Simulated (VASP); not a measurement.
# LuTl3 (Pm-3m) in VASP: single point with r2SCAN

Aim: the single point of LuTl3 with r2SCAN.

Program: VASP 6.6.1. These are calculated values, not measurements. Logs are shortened: lines on timing, memory, paths and dates and some standing lists are left out, and cuts for length are marked.

## (1) The cell of the first run

It takes space group Pm-3m (No. 221, cubic). The conventional cell has a = 4.685 Å, b = 4.685 Å, c = 4.685 Å, α = 90.00°, β = 90.00°, γ = 90.00°. Tl (site symmetry 4/mmm) has 8 Tl at 3.31 Å and 4 Lu at 3.31 Å within 4.4 Å. Within 4.4 Å of Lu (site symmetry m-3m) lie 12 Tl at 3.31 Å.

## (2) Single point, r2SCAN

POSCAR

```
LuTl3
1.0
    4.6850830000      0.0000000000      0.0000000000
    0.0000000000      4.6850830000      0.0000000000
    0.0000000000      0.0000000000      4.6850830000
Tl Lu
3 1
Direct
    0.0000000000      0.5000000000      0.5000000000
    0.5000000000      0.0000000000      0.5000000000
    0.5000000000      0.5000000000      0.0000000000
    0.0000000000      0.0000000000      0.0000000000
```

INCAR.step1

```
SYSTEM = LuTl3
ALGO = Normal
EDIFF = 1E-4
ENCUT = 520
GGA = PE
ISMEAR = -1
LASPH = .True.
LCHARG = .False.
LREAL = .False.
LWAVE = .True.
NBANDS = 40
NELM = 60
PREC = Accurate
SIGMA = 0.1
```

INCAR.step2

```
SYSTEM = LuTl3
ALGO = Normal
EDIFF = 1E-7
ENCUT = 520
ISIF = 2
ISMEAR = -1
ISTART = 1
LASPH = .True.
LCHARG = .False.
LMIXTAU = .True.
LREAL = .False.
LWAVE = .False.
METAGGA = R2SCAN
NBANDS = 40
NELM = 60
PREC = Accurate
SIGMA = 0.1
```

KPOINTS

```
k-points
0
Gamma
  7 7 7
  0 0 0
```

Potentials or basis: VASP PAW PBE potentials, release 64 (Tl_d, Lu).

Command:

```
$ cat potpaw_PBE.64/Tl_d/POTCAR potpaw_PBE.64/Lu/POTCAR > POTCAR
$ cp INCAR.step1 INCAR
$ mpirun -np 1 vasp_std > vasp.out
$ cp INCAR.step2 INCAR
$ mpirun -np 1 vasp_std > vasp.out
```

OUTCAR:

```text
SYSTEM = LuTl3
   EDIFF = 1E-7
   ENCUT = 520
   ISIF = 2
   ISMEAR = -1
   ISTART = 1
   LASPH = .True.
   LREAL = .False.
   METAGGA = R2SCAN
   NELM = 60
   PREC = Accurate

 ion  position               nearest neighbor table
   1  0.000  0.500  0.500-   2 3.31   3 3.31   4 3.31   3 3.31   4 3.31   2 3.31   4 3.31   4 3.31
                             2 3.31   3 3.31   3 3.31   2 3.31
   2  0.500  0.000  0.500-   1 3.31   3 3.31   4 3.31   3 3.31   4 3.31   1 3.31   3 3.31   3 3.31
                             1 3.31   4 3.31   4 3.31   1 3.31
   3  0.500  0.500  0.000-   1 3.31   2 3.31   4 3.31   1 3.31   2 3.31   2 3.31   4 3.31   2 3.31
                             1 3.31   4 3.31   1 3.31   4 3.31
   4  0.000  0.000  0.000-   1 3.31   2 3.31   3 3.31   1 3.31   2 3.31   1 3.31   3 3.31   1 3.31
                             2 3.31   3 3.31   2 3.31   3 3.31

  LATTYP: Found a simple cubic cell.
 ALAT       =     4.6850830000

  Lattice vectors:

 A1 = (   4.6850830000,   0.0000000000,   0.0000000000)
 A2 = (   0.0000000000,   4.6850830000,   0.0000000000)
 A3 = (   0.0000000000,   0.0000000000,   4.6850830000)

Analysis of symmetry for initial positions (statically):
=====================================================================
 Subroutine PRICEL returns:
 Original cell was already a primitive cell.

 Routine SETGRP: Setting up the symmetry group for a
 simple cubic supercell.

 Subroutine GETGRP returns: Found 48 space group operations
 (whereof 48 operations were pure point group operations)
 out of a pool of 48 trial point group operations.

The static configuration has the point symmetry O_h .

Analysis of symmetry for dynamics (positions and initial velocities):
=====================================================================
 Subroutine PRICEL returns:
 Original cell was already a primitive cell.

 Routine SETGRP: Setting up the symmetry group for a
 simple cubic supercell.

 Subroutine GETGRP returns: Found 48 space group operations
 (whereof 48 operations were pure point group operations)
 out of a pool of 48 trial point group operations.

The dynamic configuration has the point symmetry O_h .

 Subroutine INISYM returns: Found 48 space group operations
 (whereof 48 operations are pure point group operations),
 and found     1 'primitive' translations

----------------------------------------------------------------------------------------

                                     Primitive cell

  volume of cell :     102.8376

  direct lattice vectors                    reciprocal lattice vectors
     4.685083000  0.000000000  0.000000000     0.213443390  0.000000000  0.000000000
     0.000000000  4.685083000  0.000000000     0.000000000  0.213443390  0.000000000
     0.000000000  0.000000000  4.685083000     0.000000000  0.000000000  0.213443390

  length of vectors
     4.685083000  4.685083000  4.685083000     0.213443390  0.213443390  0.213443390

  position of ions in fractional coordinates (direct lattice)
     0.000000000  0.500000000  0.500000000
     0.500000000  0.000000000  0.500000000
     0.500000000  0.500000000  0.000000000
     0.000000000  0.000000000  0.000000000

  ion indices of the primitive-cell ions
   primitive index   ion index
                 1           1
                 2           2
                 3           3
                 4           4

----------------------------------------------------------------------------------------

 KPOINTS: k-points

Automatic generation of k-mesh.
 Grid dimensions read from file:
 generate k-points for:    7    7    7

 Generating k-lattice:

  Cartesian coordinates                     Fractional coordinates (reciprocal lattice)
     0.030491913  0.000000000  0.000000000     0.142857143  0.000000000  0.000000000
     0.000000000  0.030491913  0.000000000     0.000000000  0.142857143  0.000000000
     0.000000000  0.000000000  0.030491913     0.000000000  0.000000000  0.142857143

  Length of vectors
     0.030491913  0.030491913  0.030491913

  Shift w.r.t. Gamma in fractional coordinates (k-lattice)
     0.000000000  0.000000000  0.000000000

 Subroutine IBZKPT returns following result:
 ===========================================

 Found     20 irreducible k-points:

 Following reciprocal coordinates:
            Coordinates               Weight
  0.000000  0.000000  0.000000      1.000000
  0.142857  0.000000  0.000000      6.000000
  0.285714  0.000000  0.000000      6.000000
  0.428571  0.000000  0.000000      6.000000
  0.142857  0.142857  0.000000     12.000000
  0.285714  0.142857  0.000000     24.000000
[... 12 lines left out ...]
  0.428571  0.428571  0.285714     24.000000
  0.428571  0.428571  0.428571      8.000000
   k-points           NKPTS =     20   k-points in BZ     NKDIM =     20   number of bands    NBANDS=     40
   number of dos      NEDOS =    301   number of ions     NIONS =      4
   total plane-waves  NPLWV =  46656
   dimension x,y,z NGX =    36 NGY =   36 NGZ =   36
   dimension x,y,z NGXF=    72 NGYF=   72 NGZF=   72
   ions per type =               3   1
   NGX,Y,Z   is equivalent  to a cutoff of  12.77, 12.77, 12.77 a.u.
   NGXF,Y,Z  is equivalent  to a cutoff of  25.55, 25.55, 25.55 a.u.
 SYSTEM =  LuTl3
   PREC   = accura    normal or accurate (medium, high low for compatibility)
   ISTART =      1    job   : 0-new  1-cont  2-samecut
   ICHARG =      0    charge: 1-file 2-atom 10-const
   ISPIN  =      1    spin polarized calculation?
   LNONCOLLINEAR =      F non collinear calculations
   LSORBIT =      F    spin-orbit coupling
   LASPH  =      T    aspherical Exc in radial PAW
   ENCUT  =  520.0 eV  38.22 Ry    6.18 a.u.   8.71  8.71  8.71*2*pi/ulx,y,z
   NELM   =     60;   NELMIN=  2; NELMDL=  0     # of ELM steps
   EDIFF  = 0.1E-06   stopping-criterion for ELM
   LREAL  =      F    real-space projection
   EDIFFG = 0.1E-05   stopping-criterion for IOM
   NSW    =      0    number of steps for IOM
   IBRION =     -1    ionic relax: 0-MD 1-quasi-New 2-CG
   NFREE  =      0    steps in history (QN), initial steepest desc. (CG)
   ISIF   =      2    stress and relaxation
   ISYM   =      2    0-nonsym 1-usesym 2-fastsym
   POTIM  = 0.5000    time-step for ionic-motion
   TEBEG  =    0.0;   TEEND  =   0.0 temperature during run
   PSTRESS=    0.0 pullay stress
   NELECT =      64.0000    total number of electrons
   NUPDOWN=      -1.0000    fix difference up-down
   EMIN   =  10.00;   EMAX   =-10.00  energy-range for DOS
   EFERMI =   0.00;   METHOD = LEGACY
   ISMEAR =    -1;   SIGMA  =   0.10  broadening in eV -4-tet -1-fermi 0-gaus
   EFERMI_NEDOS =   21; number of points for ismear=-14 and -15
   IALGO  =     38    algorithm
   IMIX   =      4    mixing-type and parameters
     AMIX     =   0.40;   BMIX     =  1.00
     AMIX_MAG =   1.60;   BMIX_MAG =  1.00
  volume/ion in A,a.u.               =      25.71       173.50
  Fermi-wavevector in a.u.,A,eV,Ry     =   1.397711  2.641292 26.580306  1.953597
  Thomas-Fermi vector in A             =   2.520941
   LORBIT       =      0    0 simple, 1 ext, 2 COOP (PROOUT), +10 PAW based schemes
   METAGGA = R2SCAN    functional components
   LHFCALC =     F    Hartree Fock is set to
   AEXX    =    0.0000 exact exchange contribution
   IVDW    =     0    specifies the selected vdW correction
   LEPSILON=     F    determine dielectric tensor
   LRPA    =     F    only Hartree local field effects (RPA)
 non-spin polarized calculation
  energy-cutoff  :      520.00
  volume of cell :      102.84
 maximum number of plane-waves:      2781
 NGX is ok and might be reduce to    36
   NGX = 17   NGY = 17   NGZ = 17

 number of electron      63.9999972 magnetization

 Free energy of the ion-electron system (eV)
  ---------------------------------------------------
  ext. energy  EPLUGINS =         0.00000000
  ---------------------------------------------------
  free energy    TOTEN  =      -198.33109317 eV

  energy without entropy =     -198.27204366  energy(sigma->0) =     -198.30156842

 E-fermi :   6.6463     XC(G=0): -11.7678

 val. band max:        6.6389923666   @ k =   0.1429   0.1429   0.1429
 cond. band min:       6.7369809605   @ k =   0.4286   0.2857   0.0000
 fundamental gap:      0.0979885940
 Fermi energy:         6.6463146805

 k-point     1 :       0.0000    0.0000    0.0000
  band No.  band energies     occupation
      1     -52.2489      2.00000
      2     -22.2422      2.00000
      3     -22.2422      2.00000
      4     -22.2422      2.00000
      5      -6.0293      2.00000
      6      -5.9978      2.00000
[... 32 lines left out ...]
     39      10.8428      0.00000
     40      10.8428      0.00000

 k-point     2 :       0.1429    0.0000    0.0000
  band No.  band energies     occupation
      1     -52.2489      2.00000
      2     -22.2447      2.00000
      3     -22.2423      2.00000
      4     -22.2423      2.00000
      5      -5.9903      2.00000
      6      -5.9853      2.00000
[... 32 lines left out ...]
     39      11.4544      0.00000
     40      11.4544      0.00000

 k-point     3 :       0.2857    0.0000    0.0000
  band No.  band energies     occupation
      1     -52.2488      2.00000
      2     -22.2502      2.00000
      3     -22.2425      2.00000
      4     -22.2425      2.00000
      5      -5.9550      2.00000
      6      -5.8882      2.00000
[... 32 lines left out ...]
     39      11.6317      0.00000
     40      11.6317      0.00000

 k-point     4 :       0.4286    0.0000    0.0000
  band No.  band energies     occupation
      1     -52.2488      2.00000
      2     -22.2547      2.00000
      3     -22.2426      2.00000
      4     -22.2426      2.00000
      5      -5.9278      2.00000
      6      -5.7825      2.00000
[... 32 lines left out ...]
     39      11.1060      0.00000
     40      11.1060      0.00000
[... 600 lines left out ...]
     39      11.5986      0.00000
     40      12.7581      0.00000

 k-point    19 :       0.4286    0.4286    0.2857
  band No.  band energies     occupation
      1     -52.2487      2.00000
      2     -22.2512      2.00000
      3     -22.2509      2.00000
      4     -22.2476      2.00000
      5      -5.8379      2.00000
      6      -5.7891      2.00000
[... 32 lines left out ...]
     39      11.0158      0.00000
     40      13.3874      0.00000

 k-point    20 :       0.4286    0.4286    0.4286
  band No.  band energies     occupation
      1     -52.2487      2.00000
      2     -22.2505      2.00000
      3     -22.2501      2.00000
      4     -22.2501      2.00000
      5      -5.8655      2.00000
      6      -5.8507      2.00000
[... 32 lines left out ...]
     39      10.9279      0.00000
     40      15.2075      0.00000

------------------------ aborting loop because EDIFF is reached ----------------------------------------

  FORCE on cell =-STRESS in cart. coord.  units (eV):
  Direction    XX          YY          ZZ          XY          YZ          ZX
  --------------------------------------------------------------------------------------
  -------------------------------------------------------------------------------------
  Total        0.2645813      0.2645813      0.2645813     -0.0000000     -0.0000000      0.0000000
  in kB        4.1220943      4.1220943      4.1220943     -0.0000000     -0.0000000      0.0000000
  external PRESSURE =       4.1220943 kB  Pullay stress =       0.0000000 kB

 VOLUME and BASIS-vectors are now :
 -----------------------------------------------------------------------------
  energy-cutoff  :      520.00
  volume of cell :      102.84
      direct lattice vectors                 reciprocal lattice vectors
     4.685083000  0.000000000  0.000000000     0.213443390  0.000000000  0.000000000
     0.000000000  4.685083000  0.000000000     0.000000000  0.213443390  0.000000000
     0.000000000  0.000000000  4.685083000     0.000000000  0.000000000  0.213443390

 POSITION                                       TOTAL-FORCE (eV/Angst)
 -----------------------------------------------------------------------------------
      0.00000      2.34254      2.34254         0.000000      0.000000      0.000000
      2.34254      0.00000      2.34254         0.000000      0.000000      0.000000
      2.34254      2.34254      0.00000         0.000000      0.000000      0.000000
      0.00000      0.00000      0.00000         0.000000      0.000000      0.000000
 -----------------------------------------------------------------------------------
    total drift:                                0.000000      0.000000      0.000000

  FREE ENERGIE OF THE ION-ELECTRON SYSTEM (eV)
  ---------------------------------------------------
  free  energy   TOTEN  =      -198.3310931712 eV

  energy  without entropy=     -198.2720436621  energy(sigma->0) =     -198.30156842
```

Run time: 7.2 min. Hardware: 1 thread of AMD EPYC 7R43 (Zen 3), shared host; peak memory 0.23 GiB.

Results:

```
Free energy            : -198.3311 eV
Pressure               : 0.4 GPa
Band gap on the k mesh : zero (band 32 reaches 6.80 eV, above the bottom of band 33 at 4.15 eV)
```

Levels at points of the mesh, in eV from the Fermi level:
```tsv
k point	band 28	band 29	band 30	band 31	band 32	band 33	band 34	band 35	band 36	band 37
(0.00, 0.00, 0.00)	-4.08	-4.08	-1.69	-1.69	-1.69	2.60	2.60	2.60	2.77	3.15
```

Caveat: the PAW data sets were made with another functional, which shifts forces and pressure a little; spin-orbit coupling is left out, which moves the levels of the heavy elements.
